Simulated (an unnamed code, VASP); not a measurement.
## Cross-check of NiPSe3 between VASP and the unnamed code

Wanted: the spread between two codes on one cell, functional and k mesh. The cell is taken from a series of VASP runs on this material, whose earlier steps may have relaxed, scaled or displaced it; both programs get it as it stands.

Main program and level: unnamed code; plane waves, with VASP 6.6.1 beside it; single point at PBE, DFT+U.

## Step 1: The structure

Symmetry: C2/m, No. 12, monoclinic system. Conventional cell: a = 6.160 Å, b = 10.677 Å, c = 6.932 Å, α = 90.00°, β = 107.18°, γ = 90.00°. Ni has 6 Se at 2.50 to 2.51 Å nearest. Nearest to P lie 1 P at 2.24 Å and 3 Se at 2.25 Å. Nearest to Se lie 1 P at 2.25 Å and 2 Ni at 2.50 Å. Se has 1 P at 2.25 Å and 2 Ni at 2.50 to 2.51 Å nearest. Nearest to Se lie 1 P at 2.25 Å and 2 Ni at 2.50 to 2.51 Å. Farther neighbours and most contacts between anions are not listed.

## Step 2: VASP: single point, PBE, DFT+U

With cell and atoms fixed, the geometry can't cause a difference; cores, projectors, grids and the points listed under the comparison can.

Lines of VASP's logs that name or quote its potential files are left out.

INCAR

```
SYSTEM = NiPSe3
PREC = Normal
ENCUT = 350
EDIFF = 1E-06
NELM = 150
ISMEAR = -1
SIGMA = 0.1
LREAL = Auto
ALGO = Normal
GGA = PE
NBANDS = 86
ISPIN = 2
MAGMOM = 2 -2 2 -2 0 0 0 0 0 0 0 0 0 0 0 0 0 0 0 0
LDAU = .TRUE.
LDAUTYPE = 2
LDAUL = 2 -1 -1
LDAUU = 6 0 0
LDAUJ = 0 0 0
LDAUPRINT = 1
LASPH = .TRUE.
LMAXMIX = 4
LORBIT = 11
LWAVE = .FALSE.
LCHARG = .TRUE.
KPAR = 4
AMIX = 0.2
BMIX = 1E-04
AMIX_MAG = 0.8
BMIX_MAG = 1E-04
```

POSCAR

```
NiPSe3
1.0
    3.0801810000     -5.3383960000      0.0000000000
    6.1603620000     10.6767920000      0.0000000000
   -2.0475230000      0.0000000000      6.6230390000
Ni P Se
4 4 12
Direct
    0.3333510000      0.3333245000      0.0000000000
    0.3333510000      0.8333245000      0.0000000000
    0.6666490000      0.1666755000      0.0000000000
    0.6666490000      0.6666755000      0.0000000000
    0.9435870000      0.4717935000      0.8307960000
    0.9435870000      0.9717935000      0.8307960000
    0.0564130000      0.0282065000      0.1692040000
    0.0564130000      0.5282065000      0.1692040000
    0.2815500000      0.1407750000      0.7688510000
    0.2815500000      0.6407750000      0.7688510000
    0.7184500000      0.3592250000      0.2311490000
    0.7184500000      0.8592250000      0.2311490000
    0.9227560000      0.2822270000      0.7689520000
    0.9227560000      0.7822270000      0.7689520000
    0.5644540000      0.4613780000      0.7689520000
    0.5644540000      0.9613780000      0.7689520000
    0.0772440000      0.2177730000      0.2310480000
    0.0772440000      0.7177730000      0.2310480000
    0.4355460000      0.0386220000      0.2310480000
    0.4355460000      0.5386220000      0.2310480000
```

KPOINTS

```
Automatic mesh
0
Gamma
6 3 4
0 0 0
```

The projector-augmented-wave data sets are Ni, P and Se (PBE family, release 64).

The run is started by

```console
mpirun -np 4 vasp_std
```

Numbers of over 12 decimals in the logs are rounded to 6 here.

What it wrote:

```text
[banner, memory and clock lines left out]
running    4 mpi-ranks, on    1 nodes
 distrk:  each k-point on    1 cores,    4 groups
 distr:  one band on    1 cores,    1 groups

 POSCAR found type information on POSCAR NiP Se
 POSCAR found :  3 types and      20 ions
 LDA part: xc-table for (Slater+PW92), standard interpolation
|                                                                             |
|           W    W    AA    RRRRR   N    N  II  N    N   GGGG   !!!           |
|           W    W   A  A   R    R  NN   N  II  NN   N  G    G  !!!           |
|           W    W  A    A  R    R  N N  N  II  N N  N  G       !!!           |
|           W WW W  AAAAAA  RRRRR   N  N N  II  N  N N  G  GGG   !            |
|           WW  WW  A    A  R   R   N   NN  II  N   NN  G    G                |
|           W    W  A    A  R    R  N    N  II  N    N   GGGG   !!!           |
|                                                                             |
|     Your reciprocal lattice and k-lattice belong to different lattice       |
|     classes:                                                                |
|                                                                             |
|        The reciprocal lattice is triclinic,                                 |
|        whereas your k-lattice is base-centered monoclinic.                  |
|                                                                             |
|     Results are often still useful ...                                      |
|                                                                             |

 POSCAR, INCAR and KPOINTS ok, starting setup
 FFT: planning ... GRIDC
 FFT: planning ... GRID_SOFT
 FFT: planning ... GRID
 WAVECAR not read
 entering main loop
       N       E                     dE             d eps       ncg     rms          rms(c)
DAV:   1     0.838420879429E+03    0.83842E+03   -0.43050E+04 13072   0.105E+03
DAV:   2     0.353249179532E+02   -0.80310E+03   -0.76222E+03 14186   0.268E+02
DAV:   3    -0.703749342791E+02   -0.10570E+03   -0.10219E+03 15408   0.114E+02
DAV:   4    -0.747247812820E+02   -0.43498E+01   -0.42745E+01 15392   0.247E+01
DAV:   5    -0.748618215485E+02   -0.13704E+00   -0.13657E+00 16250   0.422E+00    0.266E+01
DAV:   6    -0.763587633367E+02   -0.14969E+01   -0.12378E+01 16558   0.449E+01    0.217E+01
DAV:   7    -0.768337980600E+02   -0.47503E+00   -0.30229E+00 17718   0.180E+01    0.154E+01
DAV:   8    -0.775613302940E+02   -0.72753E+00   -0.13456E+00 18656   0.105E+01    0.979E+00
DAV:   9    -0.778817595442E+02   -0.32043E+00   -0.21364E+00 16886   0.235E+01    0.407E+00
DAV:  10    -0.780967445236E+02   -0.21498E+00   -0.10775E+00 18878   0.724E+00    0.209E+00
DAV:  11    -0.780793394561E+02    0.17405E-01   -0.34106E-01 16980   0.768E+00    0.136E+00
DAV:  12    -0.780948867397E+02   -0.15547E-01   -0.52188E-02 16064   0.251E+00    0.976E-01
DAV:  13    -0.781042384574E+02   -0.93517E-02   -0.17218E-02 18224   0.186E+00    0.489E-01
DAV:  14    -0.781055723795E+02   -0.13339E-02   -0.19952E-02 19268   0.130E+00    0.132E-01
DAV:  15    -0.781067627322E+02   -0.11904E-02   -0.85534E-03 14510   0.351E-01    0.130E-01
DAV:  16    -0.781068406104E+02   -0.77878E-04   -0.22099E-04 14834   0.126E-01    0.103E-01
DAV:  17    -0.781070762831E+02   -0.23567E-03   -0.22025E-04 20176   0.182E-01    0.708E-02
DAV:  18    -0.781071499020E+02   -0.73619E-04   -0.27758E-04 19614   0.105E-01    0.353E-02
DAV:  19    -0.781071612209E+02   -0.11319E-04   -0.50741E-05 17480   0.358E-02    0.178E-02
DAV:  20    -0.781071635402E+02   -0.23193E-05   -0.61545E-06 16736   0.279E-02    0.139E-02
DAV:  21    -0.781071659814E+02   -0.24412E-05   -0.68944E-06 14332   0.221E-02    0.614E-03
DAV:  22    -0.781071674167E+02   -0.14353E-05   -0.22520E-06 10468   0.143E-02    0.504E-03
DAV:  23    -0.781071678252E+02   -0.40850E-06   -0.13814E-06  8116   0.912E-03
   1 F= -.78107168E+02 E0= -.78106095E+02  d E =-.214644E-02  mag=    -0.0000
```

Parts of OUTCAR (step 2):

```text
ion  position               nearest neighbor table
   1  0.333  0.333  0.000-  15 2.50  17 2.50  11 2.50   9 2.50  20 2.51  13 2.51
   2  0.333  0.833  0.000-  16 2.50  18 2.50  12 2.50  10 2.50  19 2.51  14 2.51
   3  0.667  0.167  0.000-  19 2.50  13 2.50   9 2.50  11 2.50  16 2.51  17 2.51
   4  0.667  0.667  0.000-  20 2.50  14 2.50  10 2.50  12 2.50  15 2.51  18 2.51
   5  0.944  0.472  0.831-   8 2.24  10 2.25  13 2.25  15 2.25
   6  0.944  0.972  0.831-   7 2.24   9 2.25  14 2.25  16 2.25
   7  0.056  0.028  0.169-   6 2.24  12 2.25  17 2.25  19 2.25
   8  0.056  0.528  0.169-   5 2.24  11 2.25  18 2.25  20 2.25
   9  0.282  0.141  0.769-   6 2.25   3 2.50   1 2.50
  10  0.282  0.641  0.769-   5 2.25   4 2.50   2 2.50
  11  0.718  0.359  0.231-   8 2.25   1 2.50   3 2.50
  12  0.718  0.859  0.231-   7 2.25   2 2.50   4 2.50
  13  0.923  0.282  0.769-   5 2.25   3 2.50   1 2.51
  14  0.923  0.782  0.769-   6 2.25   4 2.50   2 2.51
  15  0.564  0.461  0.769-   5 2.25   1 2.50   4 2.51
  16  0.564  0.961  0.769-   6 2.25   2 2.50   3 2.51
  17  0.077  0.218  0.231-   7 2.25   1 2.50   3 2.51
  18  0.077  0.718  0.231-   8 2.25   2 2.50   4 2.51
  19  0.436  0.039  0.231-   7 2.25   3 2.50   2 2.51
  20  0.436  0.539  0.231-   8 2.25   4 2.50   1 2.51

  LATTYP: Found a triclinic cell.
 ALAT       =     8.5691014694
 B/A-ratio  =     0.7192442875
 C/A-ratio  =     1.2453748411
 COS(alpha) =     0.0005462260
 COS(beta)  =     0.2072905507
 COS(gamma) =     0.5998295209

 Subroutine GETGRP returns: Found  2 space group operations
 (whereof  2 operations were pure point group operations)

The static configuration has the point symmetry S_2 .

 Found     38 irreducible k-points:

   k-points           NKPTS =     38   k-points in BZ     NKDIM =     38   number of bands    NBANDS=     86

   dimension x,y,z NGX =    28 NGY =   56 NGZ =   32
   dimension x,y,z NGXF=    56 NGYF=  112 NGZF=   64

   ENCUT  =  350.0 eV  25.72 Ry    5.07 a.u.   9.40 18.80 10.57*2*pi/ulx,y,z

   NELECT =     132.0000    total number of electrons

 k-points in reciprocal lattice and weights: Automatic mesh
   0.00000000  0.00000000  0.00000000       0.014
   0.16666667  0.00000000  0.00000000       0.028
   0.33333333  0.00000000  0.00000000       0.028
   0.50000000  0.00000000  0.00000000       0.014
   0.00000000  0.33333333  0.00000000       0.028
   0.16666667  0.33333333  0.00000000       0.028
   0.33333333  0.33333333  0.00000000       0.028
   0.50000000  0.33333333  0.00000000       0.028
  -0.33333333  0.33333333 -0.00000000       0.028
[...]
-0.33333333  0.33333333  0.50000000       0.028
  -0.16666667  0.33333333  0.50000000       0.028

atom =   1  type =  1  l = 2

 onsite density matrix

spin component  1

  0.9712  0.0191  0.0000  0.0000  0.0001
  0.0191  0.9865 -0.0002  0.0002 -0.0000
  0.0000 -0.0002  0.9655  0.0002 -0.0000
  0.0000  0.0002  0.0002  0.9869 -0.0192
  0.0001 -0.0000 -0.0000 -0.0192  0.9712

spin component  2

  0.7400 -0.3088 -0.0004 -0.0009  0.0004
 -0.3088  0.5014 -0.0003 -0.0011  0.0004
 -0.0004 -0.0003  0.9609 -0.0005  0.0002
 -0.0009 -0.0011 -0.0005  0.5042  0.3078
  0.0004  0.0004  0.0002  0.3078  0.7403

 occupancies and eigenvectors

  o =  0.2890  v =  0.0000  0.0000  0.0000  0.0000  0.0000  0.5214  0.7602  0.0009  0.3197 -0.2192      0.0000  0.0000  0.0000  0.0000  0.0000  0.0000  0.0000  0.0000  0.0000  0.0000
  o =  0.2933  v =  0.0000  0.0000  0.0000  0.0000  0.0000 -0.2191 -0.3198  0.0005  0.7595 -0.5224      0.0000  0.0000  0.0000  0.0000  0.0000  0.0000  0.0000  0.0000  0.0000  0.0000
[...]
k-point     2 :       0.1667    0.0000    0.0000
  band No.  band energies     occupation
    ...
     62       3.0671      1.00000
     63       3.4207      0.99998
     64       3.5023      0.99995
     65       3.5760      0.99990
     66       3.6844      0.99970
     67       5.3182      0.00027
     68       5.4769      0.00005
     69       5.5458      0.00003
     70       5.8245      0.00000
     71       5.9115      0.00000
    ...

 k-point     3 :       0.3333    0.0000    0.0000
  band No.  band energies     occupation
    ...
     62       3.0744      1.00000
     63       3.4869      0.99996
     64       3.5306      0.99994
     65       3.6261      0.99983
     66       3.6630      0.99976
     67       5.3237      0.00025
     68       5.4520      0.00007
     69       5.5323      0.00003
     70       5.7654      0.00000
     71       5.8202      0.00000
    ...

 k-point     4 :       0.5000    0.0000    0.0000
  band No.  band energies     occupation
    ...
     62       3.2090      1.00000
     63       3.4902      0.99996
     64       3.5688      0.99991
     65       3.6013      0.99987
     66       3.6493      0.99979
     67       5.3547      0.00018
     68       5.3982      0.00012
     69       5.6049      0.00002
     70       5.6326      0.00001
     71       5.8206      0.00000
    ...

 k-point     5 :       0.0000    0.3333    0.0000
  band No.  band energies     occupation
    ...
     62       3.0708      1.00000
     63       3.4126      0.99998
     64       3.4824      0.99996
     65       3.5576      0.99992
     66       3.5794      0.99989
     67       5.3511      0.00019
     68       5.6626      0.00001
     69       5.6864      0.00001
     70       5.7798      0.00000
     71       5.9273      0.00000
    ...

 k-point     6 :       0.1667    0.3333    0.0000
  band No.  band energies     occupation
    ...
     62       2.9972      1.00000
     63       3.2690      1.00000
     64       3.4021      0.99998
     65       3.5997      0.99987
     66       3.7262      0.99954
     67       5.4270      0.00009
     68       5.6203      0.00001
     69       5.7251      0.00000
     70       5.7785      0.00000
     71       5.8698      0.00000
    ...

 spin component 2
 k-point     1 :       0.0000    0.0000    0.0000
  band No.  band energies     occupation
    ...
     62       3.3485      0.99999
     63       3.4874      0.99996
     64       3.5258      0.99994
     65       3.5933      0.99988
     66       3.6465      0.99979
     67       5.4176      0.00010
     68       5.4617      0.00006
     69       5.5754      0.00002
     70       5.7469      0.00000
     71       5.8017      0.00000
    ...

  Total        4.8067008      4.3376234     11.6990567      0.0139821      0.0190362      0.0501387
  in kB       17.6788229     15.9535778     43.0285886      0.0514255      0.0700142      0.1844079
  external PRESSURE =      25.5536631 kB  Pullay stress =       0.0000000 kB

  energy-cutoff  :      350.00
  volume of cell :      435.62
      direct lattice vectors                 reciprocal lattice vectors
     3.080181000 -5.338396000  0.000000000     0.162328123 -0.093661092  0.050183996
     6.160362000 10.676792000  0.000000000     0.081164061  0.046830546  0.025091998
    -2.047523000  0.000000000  6.623039000     0.000000000  0.000000000  0.150988089

 POSITION                                       TOTAL-FORCE (eV/Angst)
 -----------------------------------------------------------------------------------
      3.08018      1.77928      0.00000        -0.013639      0.013187      0.000243
      6.16036      7.11767      0.00000        -0.013639      0.013187      0.000243
      3.08018     -1.77928      0.00000         0.013639     -0.013187     -0.000243
      6.16036      3.55912      0.00000         0.013639     -0.013187     -0.000243
      4.11176     -0.00000      5.50239        -0.045367      0.002539      0.596318
      7.19194      5.33840      5.50239        -0.045367      0.002539      0.596318
      0.00108      0.00000      1.12064         0.045367     -0.002539     -0.596318
      3.08126      5.33840      1.12064         0.045367     -0.002539     -0.596318
      0.16021     -0.00000      5.09213        -0.470998     -0.008112     -0.674029
      3.24039      5.33840      5.09213        -0.470998     -0.008112     -0.674029
      3.95263      0.00000      1.53091         0.470998      0.008112      0.674029
      7.03281      5.33840      1.53091         0.470998      0.008112      0.674029
      3.00643     -1.91276      5.09280         0.244791      0.414183     -0.651869
      6.08661      3.42564      5.09280         0.244791      0.414183     -0.651869
      3.00643      1.91276      5.09280         0.234175     -0.411733     -0.651325
      6.08661      7.25115      5.09280         0.234175     -0.411733     -0.651325
      1.10641      1.91276      1.53024        -0.244791     -0.414183      0.651869
      4.18659      7.25115      1.53024        -0.244791     -0.414183      0.651869
      1.10641     -1.91276      1.53024        -0.234175      0.411733      0.651325
      4.18659      3.42564      1.53024        -0.234175      0.411733      0.651325
 -----------------------------------------------------------------------------------
    total drift:                                0.000000      0.000000     -0.000000

  FREE ENERGIE OF THE ION-ELECTRON SYSTEM (eV)
  ---------------------------------------------------
  free  energy   TOTEN  =       -78.1071678252 eV

  energy  without entropy=      -78.1050213880  energy(sigma->0) =      -78.10609461

 total charge
# of ion       s       p       d       tot
------------------------------------------
    1        0.388   0.429   8.303   9.120
    2        0.388   0.429   8.303   9.120
    3        0.388   0.429   8.303   9.120
    4        0.388   0.429   8.303   9.120
    5        1.028   1.368   0.000   2.396
    6        1.028   1.368   0.000   2.396
    7        1.028   1.368   0.000   2.396
    8        1.028   1.368   0.000   2.396
    9        1.483   2.309   0.049   3.841
   10        1.483   2.309   0.049   3.841
   11        1.483   2.309   0.049   3.841
   12        1.483   2.309   0.049   3.841
   13        1.484   2.307   0.049   3.839
   14        1.484   2.307   0.049   3.839
   15        1.484   2.307   0.048   3.840
   16        1.484   2.307   0.048   3.840
   17        1.484   2.307   0.049   3.839
   18        1.484   2.307   0.049   3.839
   19        1.484   2.307   0.048   3.840
   20        1.484   2.307   0.048   3.840
--------------------------------------------------
tot         23.474  34.878  33.793  92.144

 magnetization (x)
# of ion       s       p       d       tot
------------------------------------------
    1        0.004  -0.001   1.434   1.437
    2       -0.004   0.001  -1.434  -1.437
    3        0.004  -0.001   1.434   1.437
    4       -0.004   0.001  -1.434  -1.437
    5        0.000  -0.000   0.000  -0.000
    6       -0.000   0.000   0.000   0.000
    7        0.000  -0.000   0.000  -0.000
    8       -0.000   0.000   0.000   0.000
    9        0.008   0.055   0.001   0.064
   10       -0.008  -0.055  -0.001  -0.064
   11        0.008   0.055   0.001   0.064
   12       -0.008  -0.055  -0.001  -0.064
   13        0.007   0.058   0.001   0.066
   14       -0.007  -0.058  -0.001  -0.066
   15        0.000   0.000   0.000   0.000
   16       -0.000  -0.000  -0.000  -0.000
   17        0.007   0.058   0.001   0.066
   18       -0.007  -0.058  -0.001  -0.066
   19        0.000   0.000   0.000   0.000
   20       -0.000  -0.000  -0.000  -0.000
--------------------------------------------------
tot          0.000   0.000   0.000   0.000
```

The run ends at a pressure of 2.56 GPa, with forces up to 0.82 eV/Å.

[end of part 1 of 2]

[Lines on the potential files, build, host, timing and source positions are cut from VASP's logs without a mark.]

[Logs are printed without paths, hosts, clocks, repeated set-up lines and the standing remarks that a program may print on its own settings, such as how far it seeks lower states.]

[Hosts, paths, dates, database ids (printed as entryN), source tags and the programs' standing remarks are cut or masked in the printed files.]
